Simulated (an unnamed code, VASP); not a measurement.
# CeZn3P3: VASP beside the unnamed code, part 2 of 2

One calculation is typed for both programs; each brings its own data sets and cutoff. How far apart do they land?

VASP 6.6.1 and the unnamed code.

So far: Starting point; VASP: single point, PBE, DFT+U.

In doubt: a part-filled 4f shell, where there is one, can sit in one of many states, so energies may not be the lowest and differences between runs may mislead; derivatives with an open 4f shell can jump between states, which bears on forces and vibrations.

## Step 3: unnamed code: single point, PBE, DFT+U

Level of this step: the unnamed code beside VASP: Kohn-Sham DFT, plane waves, PBE, DFT+U (unnamed code).

The unnamed code runs on its default PAW (the set named soft_2) files.

The same cell, functional, mesh and smearing now go to the unnamed code, which takes its cutoff from its data sets.

input.yaml

```yaml
crystal:
  lattice:
    - [4.0276323718, 0.0, 0.0]
    - [-2.0138161859, 3.4880319511, 0.0]
    - [0.0, 0.0, 20.05542942]
  atoms:
    - { symbol: Ce, position: [0.0, 0.0, 0.5], spin: 1.0 }
    - { symbol: Ce, position: [0.0, 0.0, 0.0], spin: 1.0 }
    - { symbol: Zn, position: [0.66666667, 0.33333333, 0.25] }
    - { symbol: Zn, position: [0.33333333, 0.66666667, 0.75] }
    - { symbol: Zn, position: [0.66666667, 0.33333333, 0.63061205] }
    - { symbol: Zn, position: [0.33333333, 0.66666667, 0.36938795] }
    - { symbol: Zn, position: [0.33333333, 0.66666667, 0.13061205] }
    - { symbol: Zn, position: [0.66666667, 0.33333333, 0.86938795] }
    - { symbol: P, position: [0.66666667, 0.33333333, 0.08854047] }
    - { symbol: P, position: [0.33333333, 0.66666667, 0.91145953] }
    - { symbol: P, position: [0.33333333, 0.66666667, 0.58854047] }
    - { symbol: P, position: [0.66666667, 0.33333333, 0.41145953] }
    - { symbol: P, position: [0.66666667, 0.33333333, 0.75] }
    - { symbol: P, position: [0.33333333, 0.66666667, 0.25] }
hamiltonian:
  xc: pbe
  pseudopotentials: { kind: paw }
  hubbard: { sites: [{ species: Ce, l: f, u_eff: 6.0 }] }
magnetization:
  spin_polarized: true
kpoints:
  mp_grid: { grid: [10, 10, 2] }
scf:
  occupations: { method: fermi_dirac, width: 0.05 }
  n_extra_bands: 10
output:
  forces: true
  stress: true
  eigenvalues: true
  write_density: true
  write_potential: true
  elf: true
  volumetric_format: npy
```

Launch:

```console
$ dft run input.yaml --threads 4 --pin off --max-ram 9216MiB --backend cpu --events-out ev --progress --plain --runs-dir out
```

Numbers of over 12 decimals in the logs are rounded to 6 here.

The program printed:

```text
Warning: the band count 73 (scf.n_extra_bands) hosts the net moment |M| = 2.0000 μB (N_el = 126) but caps the reachable moment at 2·n_bands − N_el = 20.0000 μB, below the 78 bands that the automatic rule leaves for it — a moment growing past the seed, or the majority channel's smearing tail, pins there with fewer empty majority states than that count leaves; raise or omit scf.n_extra_bands unless the cap is intended
Ce: projections on atomic orbitals take those of the free atom [Kr 4d10] 4f1 5s2 5p6 5d1 6s2, of charge +0.00 (hamiltonian.pseudopotentials.projection_atoms); the dataset's partial waves leave at most 1.4e-5 of an orbital's norm unspanned inside its sphere
Zn: projections on atomic orbitals take those of the free atom [Ar] 3d10 4s2, of charge +0.00 (hamiltonian.pseudopotentials.projection_atoms); the dataset's partial waves leave at most 6.8e-7 of an orbital's norm unspanned inside its sphere
P: projections on atomic orbitals take those of the free atom [Ne] 3s2 3p3, of charge +0.00 (hamiltonian.pseudopotentials.projection_atoms); the dataset's partial waves leave at most 1.0e-7 of an orbital's norm unspanned inside its sphere
scf.n_extra_bands = 10 over 63 filled bands (N_el = 126.0): the run solves 73 bands
Engine: dft, aarch64-unknown-linux-gnu
Pseudopotentials: kind: paw
Pseudopotential: Ce, paw, valence charge 12, recommended cutoff 420 eV (normal), Ce.paw
Pseudopotential: Zn, paw, valence charge 12, recommended cutoff 420 eV (normal), Zn.paw
Pseudopotential: P, paw, valence charge 5, recommended cutoff 420 eV (normal), P.paw
Functional definition: PBE
  parameter kappa = 0.804
  parameter beta = 0.066725
  exchange = pbe_x(kappa = kappa, mu = beta*pi^2/3)
  correlation = pbe_c(beta = beta)
Crystal: 14 atoms, lattice volume = 281.749 Å³
Basis set: ecut = 420 eV, 5527 PW (Γ), exchange–correlation on 54×54×270 points (8 copies of the dense FFT grid, shifted against one another)
Bands: 95, of which v1, the nominal top of the filled ones, is band 63 counted from 1 (62 counted from 0)
Symmetry: 24 space group operations
Space group: P63/mmc (ITA 194), of the structure as read, at distance tolerance 6.6e-5 Å
Magnetic group: BNS 194.263 (UNI 1493), of the structure as read, at distance tolerance 6.6e-5 Å
k-points: 28 of 200
Non-local potential: Ce, projectors of the file, l = 0: 3, l = 1: 2, l = 2: 2, l = 3: 3
Non-local potential: Zn, projectors of the file, l = 0: 2, l = 1: 2, l = 2: 3, l = 3: 1
Non-local potential: P, projectors of the file, l = 0: 2, l = 1: 2, l = 2: 2
PAW form: soft (Blöchl's): semilocal exchange-correlation on the pseudo side does not see the compensation charge
PAW one-centre angular grid: Ce, 590 points (default); XC on 64 Gauss nodes
PAW one-centre angular grid: Zn, 590 points (default); XC on 64 Gauss nodes
PAW one-centre angular grid: P, 110 points (default); XC on 64 Gauss nodes
Initial density: superposition of atomic densities (chi_scale 0.1, normalization cell, long waves kept (reshape's long-wave potential 0.57 eV rms))
Initial wavefunctions: pseudopotential atomic-orbital guess
Functional: x = pbe(κ = 0.804, μ = 0.219515), c = pbe(β = 0.066725)
SCF iter   1: F=—  HF=-37611.938244 eV  |F-HF|=—  |Δ(HF+E_count)|=         —  Δρ=5.53e-2 (↑2.69e-2 ↓5.53e-2)  dr2=3.06e1  dr2_m=1.06e0  M=2.081 μB ∫|m|=2.130 μB  β_m=0.30  ethr=3.10e-3  ⟨swp⟩=6.4  Hψ=24564  notcnv=0  defer=270
preconditioner: auto → Kerker (q_TF=auto, 2.386 Å⁻¹)  [metal: Δε(μ)=0.006 eV  Ē_g=9.832 eV  σ=0.050 eV  W_gap=0.03  n_scr=68 (ndim 8)  ℏωp=24.4 eV  f_vac=0.001  D(μ)=4.10/eV (n_scr^D=10)]
spin=Collinear: Kerker preconditioning applied to the charge; magnetization (m = ρ↑ − ρ↓) channel mixes plain (no charge-response kernel on spin).
SCF iter   2: F=—  HF=-37609.188807 eV  |F-HF|=—  |Δ(HF+E_count)|=    2.75e0  Δρ=3.92e-2 (↑1.87e-2 ↓3.92e-2)  dr2=1.55e1  dr2_m=5.61e-1  M=2.077 μB ∫|m|=2.136 μB  β_m=0.57  ethr=3.10e-3  ⟨swp⟩=3.5  Hψ=11418  notcnv=0  defer=1
SCF iter   3: F=—  HF=-37607.136622 eV  |F-HF|=—  |Δ(HF+E_count)|=    2.05e0  Δρ=1.18e-2 (↑1.12e-2 ↓1.18e-2)  dr2=4.00e0  dr2_m=1.10e-2  M=2.065 μB ∫|m|=2.144 μB  β_m=0.49  ethr=3.10e-3  ⟨swp⟩=3.9  Hψ=12715  notcnv=0  defer=2
SCF iter   4: F=—  HF=-37606.484798 eV  |F-HF|=—  |Δ(HF+E_count)|=   6.52e-1  Δρ=4.95e-3 (↑3.52e-3 ↓4.95e-3)  dr2=9.00e-1  dr2_m=4.92e-3  M=2.041 μB ∫|m|=2.127 μB  β_m=0.74  ethr=3.10e-3  ⟨swp⟩=2.7  Hψ=10319  notcnv=0
SCF iter   5: F=—  HF=-37606.374636 eV  |F-HF|=—  |Δ(HF+E_count)|=   1.10e-1  Δρ=2.45e-3 (↑1.73e-3 ↓2.45e-3)  dr2=2.13e-1  dr2_m=1.10e-3  M=2.021 μB ∫|m|=2.106 μB  β_m=0.83  ethr=7.14e-4  ⟨swp⟩=3.2  Hψ=7979  notcnv=0  defer=2
SCF iter   6: F=—  HF=-37606.374865 eV  |F-HF|=—  |Δ(HF+E_count)|=   2.29e-4  Δρ=1.57e-3 (↑1.57e-3 ↓1.54e-3)  dr2=6.15e-2  dr2_m=2.79e-5  M=2.012 μB ∫|m|=2.104 μB  β_m=0.74  ethr=1.69e-4  ⟨swp⟩=3.2  Hψ=9156  notcnv=0
SCF iter   7: F=—  HF=-37606.376865 eV  |F-HF|=—  |Δ(HF+E_count)|=   2.00e-3  Δρ=9.67e-4 (↑9.65e-4 ↓9.67e-4)  dr2=3.32e-2  dr2_m=2.51e-5  M=2.012 μB ∫|m|=2.111 μB  β_m=0.64  ethr=4.88e-5  ⟨swp⟩=2.1  Hψ=10672  notcnv=0
[...]
spin=Collinear: Resta preconditioning applied to the charge; magnetization (m = ρ↑ − ρ↓) channel mixes plain (no charge-response kernel on spin).
SCF iter   3: F=—  HF=-37606.324896 eV  |F-HF|=—  |Δ(HF+E_count)|=   1.38e-1  Δρ=6.41e-3 (↑6.41e-3 ↓2.72e-3)  dr2=5.65e-2  dr2_m=4.20e-2  M=1.995 μB ∫|m|=2.173 μB  β_m=0.66  ethr=7.94e-7  ⟨swp⟩=5.0  Hψ=12743  notcnv=0  defer=62
SCF iter   4: F=—  HF=-37606.453550 eV  |F-HF|=—  |Δ(HF+E_count)|=   1.29e-1  Δρ=1.34e-3 (↑1.28e-3 ↓1.34e-3)  dr2=1.10e-2  dr2_m=3.26e-4  M=2.010 μB ∫|m|=2.204 μB  β_m=0.54  ethr=7.94e-7  ⟨swp⟩=5.6  Hψ=13664  notcnv=0  defer=76
SCF iter   5: F=—  HF=-37606.447264 eV  |F-HF|=—  |Δ(HF+E_count)|=   6.29e-3  Δρ=3.73e-4 (↑3.73e-4 ↓3.00e-4)  dr2=1.27e-3  dr2_m=1.68e-4  M=2.011 μB ∫|m|=2.208 μB  β_m=0.62  ethr=7.94e-7  ⟨swp⟩=3.1  Hψ=8747  notcnv=0  defer=104
SCF iter   6: F=—  HF=-37606.447282 eV  |F-HF|=—  |Δ(HF+E_count)|=   1.80e-5  Δρ=1.53e-4 (↑1.53e-4 ↓1.22e-4)  dr2=1.71e-4  dr2_m=3.87e-5  M=2.011 μB ∫|m|=2.215 μB  β_m=0.81  ethr=7.94e-7  ⟨swp⟩=2.4  Hψ=7512  notcnv=0  defer=103
SCF iter   7: F=—  HF=-37606.447325 eV  |F-HF|=—  |Δ(HF+E_count)|=   4.37e-5  Δρ=5.90e-5 (↑5.90e-5 ↓4.97e-5)  dr2=5.90e-5  dr2_m=5.43e-6  M=2.011 μB ∫|m|=2.220 μB  β_m=0.91  ethr=1.36e-7  ⟨swp⟩=2.1  Hψ=7380  notcnv=0  defer=103
SCF iter   8: F=—  HF=-37606.447330 eV  |F-HF|=—  |Δ(HF+E_count)|=   4.70e-6  Δρ=4.35e-5 (↑4.35e-5 ↓3.61e-5)  dr2=2.57e-5  dr2_m=2.76e-6  M=2.011 μB ∫|m|=2.220 μB  β_m=0.95  ethr=4.69e-8  ⟨swp⟩=2.3  Hψ=5730  notcnv=0  defer=103
SCF iter   9: F=—  HF=-37606.447339 eV  |F-HF|=—  |Δ(HF+E_count)|=   9.03e-6  Δρ=4.22e-5 (↑3.64e-5 ↓4.22e-5)  dr2=1.34e-5  dr2_m=1.12e-6  M=2.011 μB ∫|m|=2.220 μB  β_m=0.75  ethr=2.04e-8  ⟨swp⟩=2.4  Hψ=6995  notcnv=0  defer=103
SCF iter  10: F=—  HF=-37606.447339 eV  |F-HF|=—  |Δ(HF+E_count)|=   3.68e-7  Δρ=1.16e-5 (↑1.16e-5 ↓9.29e-6)  dr2=7.12e-7  dr2_m=1.15e-7  M=2.011 μB ∫|m|=2.220 μB  β_m=0.87  ethr=1.06e-8  ⟨swp⟩=2.8  Hψ=7802  notcnv=0  defer=103
SCF iter  11: F=—  HF=-37606.447341 eV  |F-HF|=—  |Δ(HF+E_count)|=   1.28e-6  Δρ=3.70e-6 (↑3.70e-6 ↓2.82e-6)  dr2=6.66e-8  dr2_m=1.02e-8  M=2.010 μB ∫|m|=2.220 μB  β_m=0.94  ethr=7.94e-11  ⟨swp⟩=24.2  Hψ=46101  notcnv=0
SCF iter  12: F=-37606.447341 eV  HF=-37606.447341 eV  |F-HF|=9.42e-9  |Δ(HF+E_count)|=   4.06e-7  Δρ=1.49e-6 (↑1.49e-6 ↓9.27e-7)  dr2=1.78e-8  dr2_m=1.28e-9  M=2.011 μB ∫|m|=2.220 μB  ethr=5.28e-11  ⟨swp⟩=14.4  Hψ=37336  notcnv=0
SCF 1 converged in 12 iterations: F = -37606.447341 eV  dr2 = 1.78e-8
  Residual-converged pass: ⟨swp⟩=1.2  Hψ=4321  notcnv=0  max |occ|·‖R‖ = 7.1e-9 eV (tolerance 1.0e-8 eV)  dr2=1.78e-8  dr2_m=1.28e-9  dr2_onsite=2.29e-8  max |Δocc| = 4.2e-12
  greatest PAW one-centre occupation: 0.984 electrons in one spin orbital (limit 2), on the Zn atom at site 3 (counted from 0), in its partial waves of l = 2
SCF converged after 22 iterations (10 of them in the search for the orbital order of the open f shells)
Magnetization: 2.0105 μB (64.0053 up, 61.9947 down)
Absolute magnetization: 2.1834 μB (∫|ρ↑−ρ↓|, with the PAW one-centre terms)
Spin contamination: 0.0086 ħ² per cell (⟨S²⟩ above its minimum at these occupations)
Per-site moments (μB) at R_I (Å): [(0.979755, 1.206902), (0.979755, 1.206902), (-0.000297293, 0.959209), (-0.000297293, 0.959209), (-0.00173034, 0.987680), (-0.00173034, 0.987680), (-0.00173034, 0.987680), (-0.00173034, 0.987680), (-0.00818201, 1.020403), (-0.00818201, 1.020403), (-0.00818201, 1.020403), (-0.00818201, 1.020403), (-0.00237721, 0.959209), (-0.00237721, 0.959209)]
Free energy (F): -37606.447341 eV
Harris-Foulkes:  -37606.447341 eV  (|F-HF|=9.42e-9)
Internal energy: -37606.443869 eV  (E = F + TS)
E sigma→0 (E₀):  -37606.445605 eV
Entropy (-TS):   -0.003472 eV (-0.248 meV/atom)
Fermi energy:    9.195707 eV
--- Per-component energies (eV) ---
  E_band       = 140.668804
  E_kinetic    = 1946.617302
  E_local      = -12447.452838  (includes V_loc(G=0)·N_el)
  E_nonlocal   = 3800.339628
  E_hartree    = 5179.986496
  E_xc         = -1640.959981
  E_vxc        = -1174.822841  (∫ρ·V_xc dr)
  E_hubbard    = 0.670780  (on-site DFT+U / exact-exchange correction)
  E_vhub       = -5.288969  (the Hubbard potential's part of the band-sum identity)
  E_paw        = -25332.461456  (= ΣΔE_a)
  E_vpaw       = -2338.696658  (= ΣTr[D̂ρ^β])
  E_aug_tail   = -0.002099  (compensation charges beyond the density's cutoff)
  E_ewald      = -9113.181700
  E_smearing   = -0.003472  (= −TS)
  E_closure    = 0.000000  (closes the sum)
  Σ components = -37606.447341   (vs F -37606.447341, Δ=0.00e0)
--- Forces (eV/Å), atoms counted from 1 ---
  atom   1  Ce     0.00000000     0.00000000    -0.00000000
  atom   2  Ce     0.00000000    -0.00000000     0.00000000
  atom   3  Zn     0.00000000     0.00000000     0.00000000
  atom   4  Zn     0.00000000    -0.00000000    -0.00000000
  atom   5  Zn    -0.00000000     0.00000000    -0.08391019
  atom   6  Zn    -0.00000000    -0.00000000     0.08391019
  atom   7  Zn    -0.00000000    -0.00000000    -0.08391019
  atom   8  Zn    -0.00000000     0.00000000     0.08391019
  atom   9  P     -0.00000000     0.00000000     0.12464783
  atom  10  P     -0.00000000    -0.00000000    -0.12464783
  atom  11  P     -0.00000000    -0.00000000     0.12464783
  atom  12  P     -0.00000000     0.00000000    -0.12464783
  atom  13  P     -0.00000000     0.00000000     0.00000000
  atom  14  P     -0.00000000    -0.00000000    -0.00000000
  max |Σ_I F_I| component: 2.41e-16 eV/Å
--- Stress (GPa, compression-positive) ---
        2.268376       0.000000      -0.000000
       -0.000000       2.268376      -0.000000
       -0.000000      -0.000000       1.849948
  P = ⅓ Tr σ = 2.1289 GPa (21.289 kbar)
--- Band table (eV; the first three rows and the last of 56) ---
  k-point 0 ↑: bands = [... 59 lower, 8.7879, 8.9216, 8.9216, 9.1713, 9.1713, 10.1594, 10.3822, 10.5120, ... 6 higher]
  k-point 1 ↑: bands = [... 59 lower, 8.2726, 9.0577, 9.0577, 9.0577, 9.0577, 10.2328, 10.2328, 10.5629, ... 6 higher]
  k-point 2 ↑: bands = [... 59 lower, 8.3486, 8.4495, 8.7618, 8.7806, 9.0087, 10.2830, 10.2985, 10.4994, ... 6 higher]
  k-point 27 ↓: bands = [... 59 lower, 6.9993, 7.4755, 7.4755, 10.6218, 10.6218, 11.3629, 11.3629, 11.5933, ... 6 higher]
Occupation matrices written to <dir>
```

Run time: 1.9 min. Hardware: 4 threads of Arm Neoverse V2, shared host; peak memory 1.8 GiB.

The column dr2 measures how far the density is from self-consistency, as an energy; F and HF (Harris–Foulkes) agree once it is small.

The run ends at a pressure of 2.13 GPa, with forces up to 0.12 eV/Å.

## Step 4: Side by side

Known differences besides the PAW data sets themselves: U acts on the PAW sphere in VASP and on atomic orbitals in the unnamed code, so only states and trends compare; the cutoff is 420 eV in the unnamed code and 350 eV in VASP (PREC = Normal); site moments are counted in spheres of each program's own size. Total energies have different zeros and are not compared.

The two programs side by side:

| quantity | unnamed code | VASP | difference |
| --- | --- | --- | --- |
| pressure (GPa) | 2.13 | 1.18 | +0.95 |
| total moment (μB) | 2.01 | 2.00 | +0.01 |
| moment on Ce1 (μB) | 0.98 | 0.98 | 0.00 |
| moment on Ce2 (μB) | 0.98 | 0.98 | 0.00 |

Forces on 10 of the 14 atoms, picked by the larger force of the two programs (eV/Å; atoms numbered as in POSCAR):

| atom | unnamed code x, y, z | VASP x, y, z |
| --- | --- | --- |
| Zn3 | 0.000, 0.000, 0.000 | 0.000, 0.000, 0.000 |
| Zn4 | 0.000, 0.000, 0.000 | 0.000, 0.000, 0.000 |
| Zn5 | 0.000, 0.000, -0.084 | 0.000, 0.000, -0.108 |
| Zn6 | 0.000, 0.000, 0.084 | 0.000, 0.000, 0.108 |
| Zn7 | 0.000, 0.000, -0.084 | 0.000, 0.000, -0.108 |
| Zn8 | 0.000, 0.000, 0.084 | 0.000, 0.000, 0.108 |
| P9 | 0.000, 0.000, 0.125 | 0.000, 0.000, -0.011 |
| P10 | 0.000, 0.000, -0.125 | 0.000, 0.000, 0.011 |
| P11 | 0.000, 0.000, 0.125 | 0.000, 0.000, -0.011 |
| P12 | 0.000, 0.000, -0.125 | 0.000, 0.000, 0.011 |

The forces differ by 42 meV/Å r.m.s., which is 126.8 % of the r.m.s. force of 0.03 eV/Å (both taken over all components). On this mesh VASP finds no gap and the other program does. The unnamed code's pressure holds a Pulay correction of 0.05 GPa; VASP's holds none.

## Step 5: What came out

| Item | Value |
| --- | --- |
| difference in total moment (single point, PBE, DFT+U) | 0.0065 μB |

The difference in total moment is 0.0065 μB (single point, PBE, DFT+U). How closely two codes agree says nothing of how well the functional describes the real material.

[Lines on the potential files, build, host, timing and source positions are cut from VASP's logs without a mark.]

[Logs are printed without paths, hosts, clocks, repeated set-up lines and the standing remarks that a program may print on its own settings, such as how far it seeks lower states.]

[Hosts, paths, dates, database ids (printed as entryN), source tags and the programs' standing remarks are cut or masked in the printed files.]
